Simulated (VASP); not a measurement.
# Ba3Sr (R3m) in VASP: single point with PBEsol

Aim: the single point of Ba3Sr with PBEsol.

Program: VASP 6.6.1. These are calculated values, not measurements. Logs are shortened: lines on timing, memory, paths and dates and some standing lists are left out, and cuts for length are marked.

### Step 1. The cell of the first run

The structure is trigonal, space group R3m (No. 160). The conventional cell has a = 7.254 Å, b = 7.254 Å, c = 17.249 Å, α = 90.00°, β = 90.00°, γ = 120.00°. Ba (site symmetry 3m) has 4 Sr at 4.38 to 4.41 Å and 10 Ba at 4.39 to 5.18 Å within 5.7 Å. Within 5.3 Å of Ba (site symmetry 3m) lie 4 Sr at 4.07 to 4.51 Å and 10 Ba at 4.36 to 5.18 Å. Ba (site symmetry 3m) has 8 Ba at 4.36 to 4.45 Å and 6 Sr at 4.97 to 5.20 Å within 5.7 Å. Within 5.3 Å of Sr (site symmetry 3m) lie 14 Ba at 4.07 to 5.20 Å.

### Step 2. Single point, PBEsol (strained and its atoms moved)

Contents of INCAR:

```
PREC = Accurate
ENCUT = 520
EDIFF = 1E-6
ISMEAR = 0
SIGMA = 0.1
LREAL = False
LASPH = True
NELM = 60
ALGO = Fast
ISIF = 2
LWAVE = False
LCHARG = True
GGA = PS
LELF = True
LVHAR = True
NBANDS = 28
```

Contents of KPOINTS:

```
regular mesh
0
Gamma
  6 6 6
```

Contents of POSCAR:

```
Ba3Sr
1.0
    0.1002564224      5.0294135579      5.0294135579
    5.1296699803      0.0000000000      5.1296699803
    5.1296699803      5.1296699803      0.0000000000
Ba Sr
3 1
Direct
    0.2609015829      0.2463661390      0.2463661390
    0.7293106775      0.7568964408      0.7568964408
    0.4875866899      0.5041377700      0.5041377700
    0.0222010497     -0.0074003499     -0.0074003499
```

Potentials or basis: VASP PAW PBE potentials, release 64 (Ba_sv, Sr_sv).

The run is started by

```console
cat potpaw_PBE.64/Ba_sv/POTCAR potpaw_PBE.64/Sr_sv/POTCAR > POTCAR
mpirun -np 1 vasp_std > vasp.out
```

OUTCAR:

```text
PREC = Accurate
   ENCUT = 520
   EDIFF = 1E-6
   ISMEAR = 0
   LREAL = False
   LASPH = True
   NELM = 60
   ISIF = 2
   GGA = PS

 ion  position               nearest neighbor table
   1  0.261  0.246  0.246-   4 4.38   3 4.39   3 4.39   3 4.39   4 4.41   4 4.41   4 4.41   3 4.45

   2  0.729  0.757  0.757-   4 4.07   3 4.36   3 4.41   3 4.41   3 4.41   4 4.51   4 4.51   4 4.51

   3  0.488  0.504  0.504-   2 4.36   1 4.39   1 4.39   1 4.39   2 4.41   2 4.41   2 4.41   1 4.45

   4  0.022  0.993  0.993-   2 4.07   1 4.38   1 4.41   1 4.41   1 4.41   2 4.51   2 4.51   2 4.51

  LATTYP: Found a trigonal (rhomboedric) cell.
 ALAT       =     7.1133714105
 COS(alpha) =     0.4799706198

  Lattice vectors:

 A1 = (  -5.0294135579,   5.0294135579,  -0.1002564224)
 A2 = (  -5.0294135579,  -0.1002564224,   5.0294135579)
 A3 = (   0.1002564224,   5.0294135579,   5.0294135579)

Analysis of symmetry for initial positions (statically):
=====================================================================
 Subroutine PRICEL returns:
 Original cell was already a primitive cell.

 Routine SETGRP: Setting up the symmetry group for a
 trigonal (rhombohedral) supercell.

 Subroutine GETGRP returns: Found  6 space group operations
 (whereof  6 operations were pure point group operations)
 out of a pool of 12 trial point group operations.

The static configuration has the point symmetry C_3v.

Analysis of symmetry for dynamics (positions and initial velocities):
=====================================================================
 Subroutine PRICEL returns:
 Original cell was already a primitive cell.

 Routine SETGRP: Setting up the symmetry group for a
 trigonal (rhombohedral) supercell.

 Subroutine GETGRP returns: Found  6 space group operations
 (whereof  6 operations were pure point group operations)
 out of a pool of 12 trial point group operations.

The dynamic configuration has the point symmetry C_3v.

 Subroutine INISYM returns: Found  6 space group operations
 (whereof  6 operations are pure point group operations),
 and found     1 'primitive' translations

----------------------------------------------------------------------------------------

                                     Primitive cell

  volume of cell :     262.0450

  direct lattice vectors                    reciprocal lattice vectors
     0.100256422  5.029413558  5.029413558    -0.100416017  0.100416017  0.100416017
     5.129669980  0.000000000  5.129669980     0.098453444 -0.098453444  0.096490871
     5.129669980  5.129669980  0.000000000     0.098453444  0.096490871 -0.098453444

  length of vectors
     7.113371410  7.254448857  7.254448857     0.173925643  0.169400854  0.169400854

  position of ions in fractional coordinates (direct lattice)
     0.260901583  0.246366139  0.246366139
     0.729310678  0.756896441  0.756896441
     0.487586690  0.504137770  0.504137770
     0.022201050  0.992599650  0.992599650

  ion indices of the primitive-cell ions
   primitive index   ion index
                 1           1
                 2           2
                 3           3
                 4           4

----------------------------------------------------------------------------------------

 KPOINTS: regular mesh

Automatic generation of k-mesh.
 Grid dimensions read from file:
 generate k-points for:    6    6    6

 Generating k-lattice:

  Cartesian coordinates                     Fractional coordinates (reciprocal lattice)
    -0.016736003  0.016736003  0.016736003     0.166666667  0.000000000  0.000000000
     0.016408907 -0.016408907  0.016081812     0.000000000  0.166666667  0.000000000
     0.016408907  0.016081812 -0.016408907     0.000000000  0.000000000  0.166666667

  Length of vectors
     0.028987607  0.028233476  0.028233476

  Shift w.r.t. Gamma in fractional coordinates (k-lattice)
     0.000000000  0.000000000  0.000000000

 Subroutine IBZKPT returns following result:
 ===========================================

 Found     32 irreducible k-points:

 Following reciprocal coordinates:
            Coordinates               Weight
  0.000000  0.000000  0.000000      1.000000
  0.166667  0.000000  0.000000      2.000000
  0.333333  0.000000  0.000000      2.000000
  0.500000  0.000000  0.000000      1.000000
  0.000000  0.166667  0.000000      6.000000
  0.166667  0.166667  0.000000      6.000000
[... 16 lines left out ...]
  0.500000  0.333333  0.166667     12.000000
 -0.333333  0.333333  0.166667      6.000000
 [... further k-points ...]
   k-points           NKPTS =     32   k-points in BZ     NKDIM =     32   number of bands    NBANDS=     28
   number of dos      NEDOS =    301   number of ions     NIONS =      4
   total plane-waves  NPLWV = 157464
   dimension x,y,z NGX =    54 NGY =   54 NGZ =   54
   dimension x,y,z NGXF=   108 NGYF=  108 NGZF=  108
   ions per type =               3   1
   NGX,Y,Z   is equivalent  to a cutoff of  12.62, 12.37, 12.37 a.u.
   NGXF,Y,Z  is equivalent  to a cutoff of  25.24, 24.75, 24.75 a.u.
 SYSTEM =  unknown system
   PREC   = accura    normal or accurate (medium, high low for compatibility)
   ISTART =      0    job   : 0-new  1-cont  2-samecut
   ICHARG =      2    charge: 1-file 2-atom 10-const
   ISPIN  =      1    spin polarized calculation?
   LNONCOLLINEAR =      F non collinear calculations
   LSORBIT =      F    spin-orbit coupling
   LASPH  =      T    aspherical Exc in radial PAW
   ENCUT  =  520.0 eV  38.22 Ry    6.18 a.u.  13.23 13.49 13.49*2*pi/ulx,y,z
   NELM   =     60;   NELMIN=  2; NELMDL= -5     # of ELM steps
   EDIFF  = 0.1E-05   stopping-criterion for ELM
   LREAL  =      F    real-space projection
   EDIFFG = 0.1E-04   stopping-criterion for IOM
   NSW    =      0    number of steps for IOM
   IBRION =     -1    ionic relax: 0-MD 1-quasi-New 2-CG
   NFREE  =      0    steps in history (QN), initial steepest desc. (CG)
   ISIF   =      2    stress and relaxation
   ISYM   =      2    0-nonsym 1-usesym 2-fastsym
   POTIM  = 0.5000    time-step for ionic-motion
   TEBEG  =    0.0;   TEEND  =   0.0 temperature during run
   PSTRESS=    0.0 pullay stress
   NELECT =      40.0000    total number of electrons
   NUPDOWN=      -1.0000    fix difference up-down
   EMIN   =  10.00;   EMAX   =-10.00  energy-range for DOS
   EFERMI =   0.00;   METHOD = LEGACY
   ISMEAR =     0;   SIGMA  =   0.10  broadening in eV -4-tet -1-fermi 0-gaus
   EFERMI_NEDOS =   21; number of points for ismear=-14 and -15
   IALGO  =     68    algorithm
   IMIX   =      4    mixing-type and parameters
     AMIX     =   0.40;   BMIX     =  1.00
     AMIX_MAG =   1.60;   BMIX_MAG =  1.00
  volume/ion in A,a.u.               =      65.51       442.09
  Fermi-wavevector in a.u.,A,eV,Ry     =   0.874922  1.653364 10.415113  0.765489
  Thomas-Fermi vector in A             =   1.994521
   LORBIT       =      0    0 simple, 1 ext, 2 COOP (PROOUT), +10 PAW based schemes
   GGA     = PS    functional components
   LHFCALC =     F    Hartree Fock is set to
   AEXX    =    0.0000 exact exchange contribution
   IVDW    =     0    specifies the selected vdW correction
   LEPSILON=     F    determine dielectric tensor
   LRPA    =     F    only Hartree local field effects (RPA)
 non-spin polarized calculation
 RMM-DIIS sequential band-by-band and
 Gauss-broadening in eV      SIGMA  =   0.10
  energy-cutoff  :      520.00
  volume of cell :      262.04
 maximum number of plane-waves:      7104
 NGX is ok and might be reduce to    54
   NGX = 27   NGY = 27   NGZ = 27

 number of electron      40.0000001 magnetization

 Free energy of the ion-electron system (eV)
  ---------------------------------------------------
  ext. energy  EPLUGINS =         0.00000000
  ---------------------------------------------------
  free energy    TOTEN  =        -8.10283023 eV

  energy without entropy =       -8.06880253  energy(sigma->0) =       -8.08581638

 E-fermi :   1.2800     XC(G=0):  -7.2613

 val. band max:        1.2776102706   @ k =   0.1667   0.0000   0.0000
 cond. band min:       1.2825898021   @ k =  -0.0000   0.5000   0.0000
 fundamental gap:      0.0049795315
 Fermi energy:         1.2799835935

 k-point     1 :       0.0000    0.0000    0.0000
  band No.  band energies     occupation
      1     -35.3878      2.00000
      2     -27.6834      2.00000
      3     -27.6428      2.00000
      4     -27.6339      2.00000
      5     -17.3838      2.00000
      6     -17.3646      2.00000
[... 20 lines left out ...]
     27       3.2420      0.00000
     28       3.2439      0.00000

 k-point     2 :       0.1667    0.0000    0.0000
  band No.  band energies     occupation
      1     -35.3878      2.00000
      2     -27.6813      2.00000
      3     -27.6433      2.00000
      4     -27.6355      2.00000
      5     -17.3838      2.00000
      6     -17.3647      2.00000
[... 20 lines left out ...]
     27       3.1192      0.00000
     28       3.2244      0.00000

 k-point     3 :       0.3333    0.0000    0.0000
  band No.  band energies     occupation
      1     -35.3878      2.00000
      2     -27.6764      2.00000
      3     -27.6446      2.00000
      4     -27.6392      2.00000
      5     -17.3837      2.00000
      6     -17.3648      2.00000
[... 20 lines left out ...]
     27       2.7115      0.00000
     28       2.7116      0.00000

 k-point     4 :       0.5000    0.0000    0.0000
  band No.  band energies     occupation
      1     -35.3878      2.00000
      2     -27.6735      2.00000
      3     -27.6456      2.00000
      4     -27.6411      2.00000
      5     -17.3836      2.00000
      6     -17.3648      2.00000
[... 578 lines left out ...]
     27       2.8305      0.00000
     28       3.5813      0.00000

 k-point    23 :       0.5000    0.3333    0.1667
  band No.  band energies     occupation
      1     -35.3878      2.00000
      2     -27.6723      2.00000
      3     -27.6464      2.00000
      4     -27.6415      2.00000
      5     -17.3838      2.00000
      6     -17.3649      2.00000
[... 20 lines left out ...]
     27       2.6985      0.00000
     28       3.1385      0.00000

 k-point    24 :      -0.3333    0.3333    0.1667
  band No.  band energies     occupation
      1     -35.3878      2.00000
      2     -27.6699      2.00000
      3     -27.6474      2.00000
      4     -27.6429      2.00000
      5     -17.3837      2.00000
      6     -17.3649      2.00000
[... 20 lines left out ...]
     27       2.4659      0.00000
     28       2.5593      0.00000

 [... further k-points ...]

------------------------ aborting loop because EDIFF is reached ----------------------------------------

  FORCE on cell =-STRESS in cart. coord.  units (eV):
  Direction    XX          YY          ZZ          XY          YZ          ZX
  --------------------------------------------------------------------------------------
  -------------------------------------------------------------------------------------
  Total       -1.8051802     -1.8051802     -1.8051802     -0.3379934      0.3379934     -0.3379934
  in kB      -11.0371080    -11.0371080    -11.0371080     -2.0665359      2.0665359     -2.0665359
  external PRESSURE =     -11.0371080 kB  Pullay stress =       0.0000000 kB

 VOLUME and BASIS-vectors are now :
 -----------------------------------------------------------------------------
  energy-cutoff  :      520.00
  volume of cell :      262.04
      direct lattice vectors                 reciprocal lattice vectors
     0.100256422  5.029413558  5.029413558    -0.100416017  0.100416017  0.100416017
     5.129669980  0.000000000  5.129669980     0.098453444 -0.098453444  0.096490871
     5.129669980  5.129669980  0.000000000     0.098453444  0.096490871 -0.098453444

 POSITION                                       TOTAL-FORCE (eV/Angst)
 -----------------------------------------------------------------------------------
      2.55371      2.57596      2.57596         0.025602     -0.025602     -0.025602
      7.83838      7.55063      7.55063        -0.130150      0.130150      0.130150
      5.22100      5.03834      5.03834        -0.024335      0.024335      0.024335
     10.18564      5.20337      5.20337         0.128884     -0.128884     -0.128884
 -----------------------------------------------------------------------------------
    total drift:                               -0.000136      0.000137      0.000137

  FREE ENERGIE OF THE ION-ELECTRON SYSTEM (eV)
  ---------------------------------------------------
  free  energy   TOTEN  =        -8.1028302269 eV

  energy  without entropy=       -8.0688025310  energy(sigma->0) =       -8.08581638
```

Run time: 7.8 min. Hardware: 1 thread of AMD EPYC 9R45 (Zen 5), shared host; peak memory 0.51 GiB.

Results:

```yaml
Free_energy: -8.1028 eV
Pressure: -1.1 GPa
Largest_force: 0.225 eV/Å
Band_gap_on_the_k_mesh: zero (bands 20 and 21 overlap by 0.28 eV)
```

Forces in eV/Å, atoms in the order of the input:
```
Ba   0.026 -0.026 -0.026
Ba  -0.130  0.130  0.130
Ba  -0.024  0.024  0.024
Sr   0.129 -0.129 -0.129
```

Stress tensor (GPa, compression positive):
```
-1.10 -0.21 -0.21
-0.21 -1.10  0.21
-0.21  0.21 -1.10
```

Caveat: the cell differs from its parent crystal (strained and its atoms moved); the PAW data sets were made with another functional, which shifts forces and pressure a little; spin-orbit coupling is left out, which moves the levels of the heavy elements.
